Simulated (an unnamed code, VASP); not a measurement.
# Al2GaP3O12 (C2): VASP beside the unnamed code

Wanted: the spread between two codes on one cell, functional and k mesh. Of the first pair: The structure shown is the end of the unnamed-code relaxation below.

Calculated with the unnamed code; plane waves, with VASP 6.6.1 beside it; PBEsol.

## (1) Set-up

The cell holds 72 atoms: 8 Al, 4 Ga, 12 P and 48 O. Its edges and angles: a = 9.916 Å, b = 9.916 Å, c = 11.035 Å, α = 90.6°, β = 90.6°, γ = 60.3°.

## (2) the unnamed code: relaxation, PBEsol

The unnamed code runs on its default PAW (the set named soft_2) files.

This run makes the geometry at which the two programs are then compared.

Contents of input.yaml:

```yaml
crystal:
  lattice:
    - [8.57541281, -4.97794799, -0.04271801]
    - [8.57541281, 4.97794799, -0.04271801]
    - [-0.08386766, 0.0, 11.03430385]
  atoms:
    - { symbol: Al, position: [0.268714185, 0.500579555, 0.16742231] }
    - { symbol: Al, position: [-0.000579555, 0.231285815, 0.83257769] }
    - { symbol: Ga, position: [0.233435745, 0.266564255, 0.5] }
    - { symbol: P, position: [0.23433128, 0.26566872, 0.0] }
    - { symbol: P, position: [0.268110475, 0.002182125, 0.66739529] }
    - { symbol: P, position: [0.497817875, 0.231889525, 0.33260471] }
    - { symbol: O, position: [0.20745554, 0.451347635, 0.55667821] }
    - { symbol: O, position: [0.440119145, 0.35410255, 0.2316637] }
    - { symbol: O, position: [0.354306865, 0.205889115, 0.89753616] }
    - { symbol: O, position: [0.048652365, 0.29254446, 0.44332179] }
    - { symbol: O, position: [0.14589745, 0.059880855, 0.7683363] }
    - { symbol: O, position: [0.294110885, 0.145693135, 0.10246384] }
    - { symbol: O, position: [0.20848048, 0.4215806, 0.05038338] }
    - { symbol: O, position: [0.42096151, 0.368230715, 0.71622935] }
    - { symbol: O, position: [0.367620595, 0.19960703, 0.37217115] }
    - { symbol: O, position: [0.0784194, 0.29151952, 0.94961662] }
    - { symbol: O, position: [0.131769285, 0.07903849, 0.28377065] }
    - { symbol: O, position: [0.300392975, 0.132379405, 0.62782885] }
    - { symbol: Al, position: [0.268714185, 1.000579555, 0.16742231] }
    - { symbol: Al, position: [-0.000579555, 0.731285815, 0.83257769] }
    - { symbol: Ga, position: [0.233435745, 0.766564255, 0.5] }
    - { symbol: P, position: [0.23433128, 0.76566872, 0.0] }
    - { symbol: P, position: [0.268110475, 0.502182125, 0.66739529] }
    - { symbol: P, position: [0.497817875, 0.731889525, 0.33260471] }
    - { symbol: O, position: [0.20745554, 0.951347635, 0.55667821] }
    - { symbol: O, position: [0.440119145, 0.85410255, 0.2316637] }
    - { symbol: O, position: [0.354306865, 0.705889115, 0.89753616] }
    - { symbol: O, position: [0.048652365, 0.79254446, 0.44332179] }
    - { symbol: O, position: [0.14589745, 0.559880855, 0.7683363] }
    - { symbol: O, position: [0.294110885, 0.645693135, 0.10246384] }
    - { symbol: O, position: [0.20848048, 0.9215806, 0.05038338] }
    - { symbol: O, position: [0.42096151, 0.868230715, 0.71622935] }
    - { symbol: O, position: [0.367620595, 0.69960703, 0.37217115] }
    - { symbol: O, position: [0.0784194, 0.79151952, 0.94961662] }
    - { symbol: O, position: [0.131769285, 0.57903849, 0.28377065] }
    - { symbol: O, position: [0.300392975, 0.632379405, 0.62782885] }
    - { symbol: Al, position: [0.768714185, 0.500579555, 0.16742231] }
    - { symbol: Al, position: [0.499420445, 0.231285815, 0.83257769] }
    - { symbol: Ga, position: [0.733435745, 0.266564255, 0.5] }
    - { symbol: P, position: [0.73433128, 0.26566872, 0.0] }
    - { symbol: P, position: [0.768110475, 0.002182125, 0.66739529] }
    - { symbol: P, position: [0.997817875, 0.231889525, 0.33260471] }
    - { symbol: O, position: [0.70745554, 0.451347635, 0.55667821] }
    - { symbol: O, position: [0.940119145, 0.35410255, 0.2316637] }
    - { symbol: O, position: [0.854306865, 0.205889115, 0.89753616] }
    - { symbol: O, position: [0.548652365, 0.29254446, 0.44332179] }
    - { symbol: O, position: [0.64589745, 0.059880855, 0.7683363] }
    - { symbol: O, position: [0.794110885, 0.145693135, 0.10246384] }
    - { symbol: O, position: [0.70848048, 0.4215806, 0.05038338] }
    - { symbol: O, position: [0.92096151, 0.368230715, 0.71622935] }
    - { symbol: O, position: [0.867620595, 0.19960703, 0.37217115] }
    - { symbol: O, position: [0.5784194, 0.29151952, 0.94961662] }
    - { symbol: O, position: [0.631769285, 0.07903849, 0.28377065] }
    - { symbol: O, position: [0.800392975, 0.132379405, 0.62782885] }
    - { symbol: Al, position: [0.768714185, 1.000579555, 0.16742231] }
    - { symbol: Al, position: [0.499420445, 0.731285815, 0.83257769] }
    - { symbol: Ga, position: [0.733435745, 0.766564255, 0.5] }
    - { symbol: P, position: [0.73433128, 0.76566872, 0.0] }
    - { symbol: P, position: [0.768110475, 0.502182125, 0.66739529] }
    - { symbol: P, position: [0.997817875, 0.731889525, 0.33260471] }
    - { symbol: O, position: [0.70745554, 0.951347635, 0.55667821] }
    - { symbol: O, position: [0.940119145, 0.85410255, 0.2316637] }
    - { symbol: O, position: [0.854306865, 0.705889115, 0.89753616] }
    - { symbol: O, position: [0.548652365, 0.79254446, 0.44332179] }
    - { symbol: O, position: [0.64589745, 0.559880855, 0.7683363] }
    - { symbol: O, position: [0.794110885, 0.645693135, 0.10246384] }
    - { symbol: O, position: [0.70848048, 0.9215806, 0.05038338] }
    - { symbol: O, position: [0.92096151, 0.868230715, 0.71622935] }
    - { symbol: O, position: [0.867620595, 0.69960703, 0.37217115] }
    - { symbol: O, position: [0.5784194, 0.79151952, 0.94961662] }
    - { symbol: O, position: [0.631769285, 0.57903849, 0.28377065] }
    - { symbol: O, position: [0.800392975, 0.632379405, 0.62782885] }
basis:
  ecutwfc: 420.0
  ecutrho_ratio: 4
  xc_grid: 2
  fft_grid_basis: typed
  precision: f64
kpoints:
  mp_grid: { grid: [1, 1, 1], shift: [0.25, 0.25, 0.25] }
hamiltonian:
  xc: pbesol
  pseudopotentials: { kind: paw }
magnetization:
  spin_polarized: true
scf:
  max_iter: 100
  self_checks: high
  occupations: { method: fermi_dirac, width: 0.002 }
relax:
  f_tol: 0.02
  max_steps: 80
output:
  forces: true
checkpoint:
  write: "../host.relax.run"
  compress: false
  write_wavefunctions: true
  write_every: 100000
```

Run with:

```bash
$ dft run input.yaml --threads 4 --pin off --max-ram 7536MiB --backend cpu --events-out ev --progress --plain --runs-dir out
```

Numbers of over 12 decimals in the logs are rounded to 6 here.

The log of the run:

```text
Engine: dft, aarch64-unknown-linux-gnu
Pseudopotentials: kind: paw
Pseudopotential: Al, paw, valence charge 3, recommended cutoff 420 eV (normal), Al.paw
Pseudopotential: Ga, paw, valence charge 13, recommended cutoff 420 eV (normal), Ga.paw
Pseudopotential: P, paw, valence charge 5, recommended cutoff 420 eV (normal), P.paw
Pseudopotential: O, paw, valence charge 6, recommended cutoff 420 eV (normal), O.paw
Functional definition: PBEsol
  exchange = pbesol_x
  correlation = pbesol_c
Crystal: 72 atoms, lattice volume = 942.028 Å³
Basis set: ecut = 420 eV, 18429 PW (Γ), exchange–correlation on 144×144×150 points (8 copies of the dense FFT grid, shifted against one another)
Bands: 284, of which v1, the nominal top of the filled ones, is band 212 counted from 1 (211 counted from 0)
Symmetry: 8 space group operations
Space group: C2 (ITA 5), of the structure as read, at distance tolerance 9.8e-5 Å
k-points: 1
Non-local potential: Al, projectors of the file, l = 0: 2, l = 1: 2, l = 2: 1
Non-local potential: Ga, projectors of the file, l = 0: 2, l = 1: 2, l = 2: 3, l = 3: 1
Non-local potential: P, projectors of the file, l = 0: 2, l = 1: 2, l = 2: 2
Non-local potential: O, projectors of the file, l = 0: 2, l = 1: 2, l = 2: 1
PAW form: soft (Blöchl's): semilocal exchange-correlation on the pseudo side does not see the compensation charge
PAW frozen core: Al, regenerated for the run's functional, and the local potential with it (the file was generated under x = pbe(κ = 0.804, μ = 0.219515), c = pbe(β = 0.066725))
PAW frozen core: Ga, regenerated for the run's functional, and the local potential with it (the file was generated under x = pbe(κ = 0.804, μ = 0.219515), c = pbe(β = 0.066725))
PAW frozen core: P, regenerated for the run's functional, and the local potential with it (the file was generated under x = pbe(κ = 0.804, μ = 0.219515), c = pbe(β = 0.066725))
PAW frozen core: O, regenerated for the run's functional, and the local potential with it (the file was generated under x = pbe(κ = 0.804, μ = 0.219515), c = pbe(β = 0.066725))
PAW one-centre angular grid: Al, 110 points (default); XC on 64 Gauss nodes
PAW one-centre angular grid: Ga, 590 points (default); XC on 64 Gauss nodes
PAW one-centre angular grid: P, 110 points (default); XC on 64 Gauss nodes
PAW one-centre angular grid: O, 110 points (default); XC on 64 Gauss nodes
Initial density: superposition of atomic densities (chi_scale 0.1, normalization cell, long waves 7 % of neutral atoms (reshape's long-wave potential 1.07 eV rms, cloud 1.88 Å wide))
Initial wavefunctions: pseudopotential atomic-orbital guess
Functional: x = pbesol(κ = 0.804, μ = 0.123457), c = pbesol(β = 0.046)
SCF iter   1: F=—  HF=-55063.882782 eV  |F-HF|=—  |Δ(HF+E_count)|=         —  Δρ=5.83e-2 (↑5.83e-2 ↓5.83e-2)  dr2=1.12e2  dr2_m=0.00e0  M=0.000 μB ∫|m|=0.000 μB  β_m=0.30  ethr=3.10e-3  ⟨swp⟩=6.0  Hψ=1261  notcnv=0  defer=53
preconditioner: auto → Resta (q_TF=auto, 2.388 Å⁻¹)  ε∞=2.9  [insulator: Δε(μ)=4.412 eV  Ē_g=18.273 eV  σ=0.002 eV  W_gap=1.00  n_scr=218 (ndim 8)  ℏωp=24.9 eV  f_vac=0.034  D(μ)=0.00/eV (n_scr^D=0)  ε∞_Penn≈2.9]
spin=Collinear: Resta preconditioning applied to the charge; magnetization (m = ρ↑ − ρ↓) channel mixes plain (no charge-response kernel on spin).
SCF iter   2: F=—  HF=-55036.835655 eV  |F-HF|=—  |Δ(HF+E_count)|=    2.70e1  Δρ=2.99e-2 (↑2.99e-2 ↓2.99e-2)  dr2=2.89e1  dr2_m=0.00e0  M=0.000 μB ∫|m|=0.000 μB  β_m=0.43  ethr=3.10e-3  ⟨swp⟩=3.0  Hψ=535  notcnv=0  defer=68
SCF iter   3: F=—  HF=-55028.694068 eV  |F-HF|=—  |Δ(HF+E_count)|=    8.14e0  Δρ=1.17e-2 (↑1.17e-2 ↓1.17e-2)  dr2=3.12e0  dr2_m=0.00e0  M=0.000 μB ∫|m|=0.000 μB  β_m=0.64  ethr=3.10e-3  ⟨swp⟩=4.0  Hψ=436  notcnv=0  defer=68
SCF iter   4: F=—  HF=-55028.100132 eV  |F-HF|=—  |Δ(HF+E_count)|=   5.94e-1  Δρ=1.55e-3 (↑1.55e-3 ↓1.55e-3)  dr2=6.25e-2  dr2_m=0.00e0  M=0.000 μB ∫|m|=0.000 μB  β_m=0.81  ethr=7.36e-4  ⟨swp⟩=4.0  Hψ=501  notcnv=0  defer=67
SCF iter   5: F=—  HF=-55028.167027 eV  |F-HF|=—  |Δ(HF+E_count)|=   6.69e-2  Δρ=1.10e-3 (↑1.10e-3 ↓1.10e-3)  dr2=3.16e-2  dr2_m=0.00e0  M=0.000 μB ∫|m|=0.000 μB  β_m=0.70  ethr=1.47e-5  ⟨swp⟩=3.0  Hψ=437  notcnv=0  defer=67
SCF iter   6: F=—  HF=-55028.161146 eV  |F-HF|=—  |Δ(HF+E_count)|=   5.88e-3  Δρ=1.77e-4 (↑1.77e-4 ↓1.77e-4)  dr2=1.23e-3  dr2_m=0.00e0  M=0.000 μB ∫|m|=0.000 μB  β_m=0.78  ethr=7.45e-6  ⟨swp⟩=3.0  Hψ=411  notcnv=0  defer=67
SCF iter   7: F=—  HF=-55028.162894 eV  |F-HF|=—  |Δ(HF+E_count)|=   1.75e-3  Δρ=6.51e-5 (↑6.51e-5 ↓6.51e-5)  dr2=1.68e-4  dr2_m=0.00e0  M=0.000 μB ∫|m|=0.000 μB  β_m=0.89  ethr=2.91e-7  ⟨swp⟩=3.0  Hψ=458  notcnv=0  defer=67
[...]
k-point 0 ↓: bands = [... 208 lower, 2.3169, 2.3184, 2.3353, 2.3353, 7.7987, 8.7828, 8.7828, 8.8351, ... 68 higher]
--- Relaxed structure (2 steps of the walk, 2 accepted, 0 SCFs on fresh bases) ---
  F+E_penalty+E_count = -55028.16328097 eV   max|allowed force component| = 9.538e-3 eV/Å
  atoms:
    - { symbol: Al, position: [0.268714185, 0.500579555, 0.167422] }
    - { symbol: Al, position: [-0.000579555, 0.231286, 0.832578] }
    - { symbol: Ga, position: [0.233436, 0.266564255, 0.5] }
    - { symbol: P, position: [0.23433128, 0.265669, 2.168404344971009e-19] }
    - { symbol: P, position: [0.268110475, 0.00218213, 0.667395] }
    - { symbol: P, position: [0.497818, 0.231890, 0.332605] }
    - { symbol: O, position: [0.207456, 0.451348, 0.55667821] }
    - { symbol: O, position: [0.440119, 0.354103, 0.2316637] }
    - { symbol: O, position: [0.354307, 0.205889, 0.897536] }
    - { symbol: O, position: [0.048652, 0.29254446, 0.44332179] }
    - { symbol: O, position: [0.14589745, 0.059881, 0.768336] }
    - { symbol: O, position: [0.294111, 0.145693, 0.10246384] }
    - { symbol: O, position: [0.208480, 0.421581, 0.05038338] }
    - { symbol: O, position: [0.420962, 0.368231, 0.716229] }
    - { symbol: O, position: [0.367621, 0.199607, 0.37217115] }
    - { symbol: O, position: [0.078419, 0.291520, 0.949617] }
    - { symbol: O, position: [0.131769, 0.079038, 0.28377065] }
    - { symbol: O, position: [0.300393, 0.132379, 0.627829] }
    - { symbol: Al, position: [0.268714, 1.000580, 0.16742231] }
    - { symbol: Al, position: [-0.000579555, 0.731285815, 0.83257769] }
    - { symbol: Ga, position: [0.233436, 0.766564255, 0.500000] }
    - { symbol: P, position: [0.234331, 0.765669, 4.336808689942018e-19] }
    - { symbol: P, position: [0.268110, 0.502182, 0.66739529] }
    - { symbol: P, position: [0.497817875, 0.731889525, 0.33260471] }
    - { symbol: O, position: [0.207456, 0.951347635, 0.55667821] }
    - { symbol: O, position: [0.440119, 0.854103, 0.2316637] }
    - { symbol: O, position: [0.354306865, 0.705889, 0.897536] }
    - { symbol: O, position: [0.048652, 0.792544, 0.44332179] }
    - { symbol: O, position: [0.14589745, 0.559880855, 0.7683363] }
    - { symbol: O, position: [0.294110885, 0.645693135, 0.10246384] }
    - { symbol: O, position: [0.208480, 0.9215806, 0.05038338] }
    - { symbol: O, position: [0.420962, 0.868231, 0.71622935] }
    - { symbol: O, position: [0.367621, 0.699607, 0.37217115] }
    - { symbol: O, position: [0.078419, 0.79151952, 0.949617] }
    - { symbol: O, position: [0.131769, 0.579038, 0.28377065] }
    - { symbol: O, position: [0.300393, 0.632379405, 0.627829] }
    - { symbol: Al, position: [0.768714, 0.500580, 0.16742231] }
    - { symbol: Al, position: [0.499420, 0.231286, 0.83257769] }
    - { symbol: Ga, position: [0.733436, 0.266564255, 0.500000] }
    - { symbol: P, position: [0.734331, 0.265669, 4.336808689942018e-19] }
    - { symbol: P, position: [0.768110475, 0.00218212, 0.66739529] }
    - { symbol: P, position: [0.997818, 0.231890, 0.33260471] }
[...]
- { symbol: Al, position: [0.768714185, 1.000579555, 0.16742231] }
    - { symbol: Al, position: [0.499420445, 0.731286, 0.832578] }
    - { symbol: Ga, position: [0.733435745, 0.766564255, 0.5] }
    - { symbol: P, position: [0.73433128, 0.76566872, 0.0] }
    - { symbol: P, position: [0.768110475, 0.502182125, 0.66739529] }
    - { symbol: P, position: [0.997817875, 0.731890, 0.33260471] }
[...]
- { symbol: O, position: [0.64589745, 0.559880855, 0.768336] }
    - { symbol: O, position: [0.794111, 0.645693135, 0.102464] }
    - { symbol: O, position: [0.708480, 0.921581, 0.05038338] }
    - { symbol: O, position: [0.920962, 0.868231, 0.71622935] }
    - { symbol: O, position: [0.867620595, 0.699607, 0.37217115] }
    - { symbol: O, position: [0.578419, 0.791520, 0.949617] }
    - { symbol: O, position: [0.631769285, 0.57903849, 0.283771] }
    - { symbol: O, position: [0.8003929725, 0.632379, 0.627829] }
```

Elapsed: 44 s, on 4 threads of Arm Neoverse V2, shared host; peak memory 2.9 GiB.

In the SCF lines HF is the Harris–Foulkes energy and dr2 the Hartree energy of the density residual, in eV; the loop may stop once dr2 is under the threshold and the program's other checks hold. Hψ counts applications of the Hamiltonian.

(Continued in part 2 of 4.)

[Lines on the potential files, build, host, timing and source positions are cut from VASP's logs without a mark.]

[Logs are printed without paths, hosts, clocks, repeated set-up lines and the standing remarks that a program may print on its own settings, such as how far it seeks lower states.]

[Hosts, paths, dates, database ids (printed as entryN), source tags and the programs' standing remarks are cut or masked in the printed files.]

[VASP runs that did not converge can be left out without a line of their own.]
